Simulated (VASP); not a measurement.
# CrO2 (P4_2/mnm) in VASP: single point with r2SCAN+U

Aim: the single point of CrO2 with r2SCAN+U.

Everything below comes from runs of VASP 6.6.1. Logs are shortened: lines on timing, memory, paths and dates and some standing lists are left out, and cuts for length are marked.

### Step 1. The cell of the first run

It takes space group P4_2/mnm (No. 136, tetragonal). The conventional cell has a = 4.445 Å, b = 4.445 Å, c = 2.949 Å, α = 90.00°, β = 90.00°, γ = 90.00°. Cr (site symmetry mmm) has 6 O at 1.90 to 1.93 Å within 2.5 Å. Within 2.5 Å of O (site symmetry m2m) lie 3 Cr at 1.90 to 1.93 Å and 1 O at 2.48 Å.

### Step 2. Single point, r2SCAN+U, collinear spin, ferromagnetic start

Contents of POSCAR:

```
CrO2
1.0
    4.4445259376      0.0000000000      0.0000000000
    0.0000000000      4.4445259376      0.0000000000
    0.0000000000      0.0000000000      2.9490599960
Cr O
2 4
Direct
    0.5000000000      0.5000000000      0.5000000000
    0.0000000000      0.0000000000      0.0000000000
    0.8027624554      0.1972375446      0.5000000000
    0.6972375446      0.6972375446      0.0000000000
    0.1972375446      0.8027624554      0.5000000000
    0.3027624554      0.3027624554      0.0000000000
```

Contents of INCAR.step1:

```
SYSTEM = CrO2
ALGO = Normal
EDIFF = 1E-4
ENCUT = 520
GGA = PE
ISMEAR = -1
ISPIN = 2
KPAR = 4
LASPH = .True.
LCHARG = .False.
LDAU = .True.
LDAUJ = 0 0
LDAUL = 2 -1
LDAUTYPE = 2
LDAUU = 3 0
LMAXMIX = 4
LREAL = .False.
LWAVE = .True.
MAGMOM = 3 3 0 0 0 0
NBANDS = 37
NELM = 150
PREC = Accurate
SIGMA = 0.05
```

Contents of INCAR.step2:

```
SYSTEM = CrO2
ALGO = Normal
EDIFF = 1E-6
ENCUT = 520
ISIF = 2
ISMEAR = -1
ISPIN = 2
ISTART = 1
KPAR = 4
LASPH = .True.
LCHARG = .False.
LDAU = .True.
LDAUJ = 0 0
LDAUL = 2 -1
LDAUPRINT = 1
LDAUTYPE = 2
LDAUU = 3 0
LMAXMIX = 4
LMIXTAU = .True.
LORBIT = 11
LREAL = .False.
LWAVE = .False.
MAGMOM = 3 3 0 0 0 0
METAGGA = R2SCAN
NBANDS = 37
NELM = 150
PREC = Accurate
SIGMA = 0.05
```

Contents of KPOINTS:

```
k-points
0
Gamma
  10 10 16
  0 0 0
```

Potentials or basis: VASP PAW PBE potentials, release 64 (Cr_pv, O).

Started as:

```sh
$ cat potpaw_PBE.64/Cr_pv/POTCAR potpaw_PBE.64/O/POTCAR > POTCAR
$ cp INCAR.step1 INCAR
$ mpirun -np 4 vasp_std > vasp.out
$ cp INCAR.step2 INCAR
$ mpirun -np 4 vasp_std > vasp.out
```

OUTCAR:

```text
SYSTEM = CrO2
   EDIFF = 1E-6
   ENCUT = 520
   ISIF = 2
   ISMEAR = -1
   ISPIN = 2
   ISTART = 1
   LASPH = .True.
   LORBIT = 11
   LREAL = .False.
   METAGGA = R2SCAN
   NELM = 150
   PREC = Accurate

 ion  position               nearest neighbor table
   1  0.500  0.500  0.500-   3 1.90   5 1.90   4 1.93   6 1.93   4 1.93   6 1.93
   2  0.000  0.000  0.000-   4 1.90   6 1.90   5 1.93   3 1.93   3 1.93   5 1.93
   3  0.803  0.197  0.500-   1 1.90   2 1.93   2 1.93
   4  0.697  0.697  0.000-   2 1.90   1 1.93   1 1.93
   5  0.197  0.803  0.500-   1 1.90   2 1.93   2 1.93
   6  0.303  0.303  0.000-   2 1.90   1 1.93   1 1.93

  LATTYP: Found a simple tetragonal cell.
 ALAT       =     4.4445259376
 C/A-ratio  =     0.6635263327

  Lattice vectors:

 A1 = (   4.4445259376,   0.0000000000,   0.0000000000)
 A2 = (   0.0000000000,   4.4445259376,   0.0000000000)
 A3 = (   0.0000000000,   0.0000000000,   2.9490599960)

Analysis of symmetry for initial positions (statically):
=====================================================================
 Subroutine PRICEL returns:
 Original cell was already a primitive cell.

 Routine SETGRP: Setting up the symmetry group for a
 simple tetragonal supercell.

 Subroutine GETGRP returns: Found 16 space group operations
 (whereof  8 operations were pure point group operations)
 out of a pool of 16 trial point group operations.

The static configuration has the point symmetry D_2h.
 The point group associated with its full space group is D_4h.

Analysis of symmetry for dynamics (positions and initial velocities):
=====================================================================
 Subroutine PRICEL returns:
 Original cell was already a primitive cell.

 Routine SETGRP: Setting up the symmetry group for a
 simple tetragonal supercell.

 Subroutine GETGRP returns: Found 16 space group operations
 (whereof  8 operations were pure point group operations)
 out of a pool of 16 trial point group operations.

The dynamic configuration has the point symmetry D_2h.
 The point group associated with its full space group is D_4h.

Analysis of structural, dynamic, and magnetic symmetry:
=====================================================================
 Subroutine PRICEL returns:
 Original cell was already a primitive cell.

 Routine SETGRP: Setting up the symmetry group for a
 simple tetragonal supercell.

 Subroutine GETGRP returns: Found 16 space group operations
 (whereof  8 operations were pure point group operations)
 out of a pool of 16 trial point group operations.

The overall configuration has the point symmetry D_2h.
 The point group associated with its full space group is D_4h.

 Subroutine INISYM returns: Found 16 space group operations
 (whereof  8 operations are pure point group operations),
 and found     1 'primitive' translations

----------------------------------------------------------------------------------------

                                     Primitive cell

  volume of cell :      58.2552

  direct lattice vectors                    reciprocal lattice vectors
     4.444525938  0.000000000  0.000000000     0.224995874  0.000000000  0.000000000
     0.000000000  4.444525938  0.000000000     0.000000000  0.224995874  0.000000000
     0.000000000  0.000000000  2.949059996     0.000000000  0.000000000  0.339091101

[... 157 lines left out ...]
  o =  0.0782  v =  0.0000  0.0000  0.0000  0.0000  0.0000 -0.0000 -0.0000  0.0000  0.0000  1.0000      0.0000  0.0000  0.0000  0.0000  0.0000  0.0000  0.0000  0.0000  0.0000  0.0000
  o =  0.2790  v =  0.0000  0.0000  0.0000  0.0000  0.0000  0.0000  0.7071  0.0000  0.7071 -0.0000      0.0000  0.0000  0.0000  0.0000  0.0000  0.0000  0.0000  0.0000  0.0000  0.0000
  o =  0.2837  v =  0.0000  0.0000  0.0000  0.0000  0.0000 -0.8312  0.0000 -0.5560  0.0000 -0.0000      0.0000  0.0000  0.0000  0.0000  0.0000  0.0000  0.0000  0.0000  0.0000  0.0000
  o =  0.3708  v =  0.0000 -0.7071  0.0000 -0.7071  0.0000  0.0000  0.0000  0.0000  0.0000  0.0000      0.0000  0.0000  0.0000  0.0000  0.0000  0.0000  0.0000  0.0000  0.0000  0.0000
  o =  0.4114  v = -0.8179  0.0000 -0.5753  0.0000 -0.0000  0.0000  0.0000  0.0000  0.0000  0.0000      0.0000  0.0000  0.0000  0.0000  0.0000  0.0000  0.0000  0.0000  0.0000  0.0000
  o =  0.5590  v =  0.0000  0.0000 -0.0000  0.0000  1.0000  0.0000  0.0000  0.0000  0.0000  0.0000      0.0000  0.0000  0.0000  0.0000  0.0000  0.0000  0.0000  0.0000  0.0000  0.0000
  o =  0.8756  v =  0.0000  0.7071  0.0000 -0.7071 -0.0000  0.0000  0.0000  0.0000  0.0000  0.0000      0.0000  0.0000  0.0000  0.0000  0.0000  0.0000  0.0000  0.0000  0.0000  0.0000
  o =  0.9539  v = -0.5753  0.0000  0.8179  0.0000  0.0000  0.0000  0.0000  0.0000  0.0000  0.0000      0.0000  0.0000  0.0000  0.0000  0.0000  0.0000  0.0000  0.0000  0.0000  0.0000

atom =   2  type =  1  l = 2

 onsite density matrix

spin component  1

  0.5909  0.0000  0.2553  0.0000 -0.0000
  0.0000  0.6232  0.0000  0.2524  0.0000
  0.2553  0.0000  0.7743  0.0000 -0.0000
  0.0000  0.2524  0.0000  0.6232  0.0000
 -0.0000  0.0000 -0.0000  0.0000  0.5590

spin component  2

  0.2126  0.0000 -0.1063  0.0000  0.0000
  0.0000  0.1745  0.0000 -0.1045  0.0000
 -0.1063  0.0000  0.1248  0.0000 -0.0000
  0.0000 -0.1045  0.0000  0.1745  0.0000
  0.0000  0.0000 -0.0000  0.0000  0.0782

 occupancies and eigenvectors

  o =  0.0537  v =  0.0000  0.0000  0.0000  0.0000  0.0000 -0.5560  0.0000 -0.8312  0.0000 -0.0000      0.0000  0.0000  0.0000  0.0000  0.0000  0.0000  0.0000  0.0000  0.0000  0.0000
  o =  0.0700  v =  0.0000  0.0000  0.0000  0.0000  0.0000  0.0000 -0.7071  0.0000 -0.7071 -0.0000      0.0000  0.0000  0.0000  0.0000  0.0000  0.0000  0.0000  0.0000  0.0000  0.0000
  o =  0.0782  v =  0.0000  0.0000  0.0000  0.0000  0.0000 -0.0000 -0.0000 -0.0000  0.0000  1.0000      0.0000  0.0000  0.0000  0.0000  0.0000  0.0000  0.0000  0.0000  0.0000  0.0000
  o =  0.2790  v =  0.0000  0.0000  0.0000  0.0000  0.0000  0.0000 -0.7071  0.0000  0.7071 -0.0000      0.0000  0.0000  0.0000  0.0000  0.0000  0.0000  0.0000  0.0000  0.0000  0.0000
  o =  0.2837  v =  0.0000  0.0000  0.0000  0.0000  0.0000 -0.8312  0.0000  0.5560  0.0000 -0.0000      0.0000  0.0000  0.0000  0.0000  0.0000  0.0000  0.0000  0.0000  0.0000  0.0000
  o =  0.3708  v =  0.0000 -0.7071  0.0000  0.7071 -0.0000  0.0000  0.0000  0.0000  0.0000  0.0000      0.0000  0.0000  0.0000  0.0000  0.0000  0.0000  0.0000  0.0000  0.0000  0.0000
  o =  0.4114  v = -0.8179  0.0000  0.5753  0.0000 -0.0000  0.0000  0.0000  0.0000  0.0000  0.0000      0.0000  0.0000  0.0000  0.0000  0.0000  0.0000  0.0000  0.0000  0.0000  0.0000
  o =  0.5590  v =  0.0000 -0.0000 -0.0000  0.0000 -1.0000  0.0000  0.0000  0.0000  0.0000  0.0000      0.0000  0.0000  0.0000  0.0000  0.0000  0.0000  0.0000  0.0000  0.0000  0.0000
  o =  0.8756  v =  0.0000  0.7071  0.0000  0.7071  0.0000  0.0000  0.0000  0.0000  0.0000  0.0000      0.0000  0.0000  0.0000  0.0000  0.0000  0.0000  0.0000  0.0000  0.0000  0.0000
  o =  0.9539  v = -0.5753  0.0000 -0.8179  0.0000  0.0000  0.0000  0.0000  0.0000  0.0000  0.0000      0.0000  0.0000  0.0000  0.0000  0.0000  0.0000  0.0000  0.0000  0.0000  0.0000

 number of electron      48.0000011 magnetization       4.0000010

 Free energy of the ion-electron system (eV)
  ---------------------------------------------------
  ext. energy  EPLUGINS =         0.00000000
  ---------------------------------------------------
  free energy    TOTEN  =       -62.45702422 eV

  energy without entropy =      -62.44923959  energy(sigma->0) =      -62.45313190

 E-fermi :   4.7795     XC(G=0): -12.5781

 val. band max:        4.7785771485   @ k =   0.1000   0.1000   0.1875
 cond. band min:       4.7815700849   @ k =   0.2000   0.1000   0.3750
 fundamental gap:      0.0029929364
 Fermi energy:         4.7795302586

 spin component 1

 k-point     1 :       0.0000    0.0000    0.0000
  band No.  band energies     occupation
      1     -41.7734      1.00000
      2     -41.7733      1.00000
      3     -41.6975      1.00000
      4     -41.6975      1.00000
      5     -41.5632      1.00000
      6     -41.5501      1.00000
[... 1865 lines left out ...]
     35      14.1881      0.00000
     36      17.1464      0.00000

 [... further k-points ...]

 [bands above 36 left out]

------------------------ aborting loop because EDIFF is reached ----------------------------------------

  FORCE on cell =-STRESS in cart. coord.  units (eV):
  Direction    XX          YY          ZZ          XY          YZ          ZX
  --------------------------------------------------------------------------------------
  -------------------------------------------------------------------------------------
  Total        0.2899504      0.2899504      0.9111680     -0.0000000      0.0000000      0.0000000
  in kB        7.9744331      7.9744331     25.0596248     -0.0000000      0.0000000      0.0000000
  external PRESSURE =      13.6694970 kB  Pullay stress =       0.0000000 kB

 VOLUME and BASIS-vectors are now :
 -----------------------------------------------------------------------------
  energy-cutoff  :      520.00
  volume of cell :       58.26
      direct lattice vectors                 reciprocal lattice vectors
     4.444525938  0.000000000  0.000000000     0.224995874  0.000000000  0.000000000
     0.000000000  4.444525938  0.000000000     0.000000000  0.224995874  0.000000000
     0.000000000  0.000000000  2.949059996     0.000000000  0.000000000  0.339091101

 POSITION                                       TOTAL-FORCE (eV/Angst)
 -----------------------------------------------------------------------------------
      2.22226      2.22226      1.47453         0.000000      0.000000     -0.000000
      0.00000      0.00000      0.00000         0.000000      0.000000     -0.000000
      3.56790      0.87663      1.47453        -0.128954      0.128954     -0.000000
      3.09889      3.09889      0.00000         0.128954      0.128954      0.000000
      0.87663      3.56790      1.47453         0.128954     -0.128954     -0.000000
      1.34564      1.34564      0.00000        -0.128954     -0.128954     -0.000000
 -----------------------------------------------------------------------------------
    total drift:                                0.000000      0.000000      0.000000

  FREE ENERGIE OF THE ION-ELECTRON SYSTEM (eV)
  ---------------------------------------------------
  free  energy   TOTEN  =       -62.4570242183 eV

  energy  without entropy=      -62.4492395910  energy(sigma->0) =      -62.45313190

 total charge

# of ion       s       p       d       tot
------------------------------------------
    1        0.624   6.444   3.900  10.967
    2        0.624   6.444   3.900  10.967
    3        1.577   3.491   0.000   5.068
    4        1.577   3.491   0.000   5.068
    5        1.577   3.491   0.000   5.068
    6        1.577   3.491   0.000   5.068
--------------------------------------------------
tot          7.554  26.851   7.800  42.205

 magnetization (x)

# of ion       s       p       d       tot
------------------------------------------
    1        0.142   0.038   2.403   2.583
    2        0.142   0.038   2.403   2.583
    3       -0.006  -0.228   0.000  -0.234
    4       -0.006  -0.228   0.000  -0.234
    5       -0.006  -0.228   0.000  -0.234
    6       -0.006  -0.228   0.000  -0.234
--------------------------------------------------
tot          0.258  -0.835   4.806   4.229
```

Wall time 15 min (4 MPI ranks of Intel Xeon Platinum 8175M at 2.50GHz (Skylake/Cascade Lake), shared host); peak memory 0.62 GiB.

Results:

- Free energy: -62.4570 eV
- Pressure: 1.4 GPa
- Largest force: 0.182 eV/Å
- Band gap on the k mesh: zero (filled and empty bands overlap)
- Net moment: 4.00 μB per cell
- Site moments: Cr +2.58; O -0.23 μB
- Valence electrons inside the program's atomic spheres: Cr 10.97; O 5.07

Forces in eV/Å, atoms in the order of the input:
```
Cr   0.000  0.000  0.000
Cr   0.000  0.000  0.000
O   -0.129  0.129  0.000
O    0.129  0.129  0.000
O    0.129 -0.129  0.000
O   -0.129 -0.129  0.000
```

Eigenvalues of the final occupation matrices:
| site | spin | trace | eigenvalues |
| --- | --- | --- | --- |
| site 1 d | 1 | 3.17 | 0.37 0.41 0.56 0.88 0.95 |
| site 1 d | 2 | 0.76 | 0.05 0.07 0.08 0.28 0.28 |
| site 2 d | 1 | 3.17 | 0.37 0.41 0.56 0.88 0.95 |
| site 2 d | 2 | 0.76 | 0.05 0.07 0.08 0.28 0.28 |

Caveat: the PAW data sets were made with another functional, which shifts forces and pressure a little; only a ferromagnetic start was run, and an antiferromagnetic order may lie lower in energy.
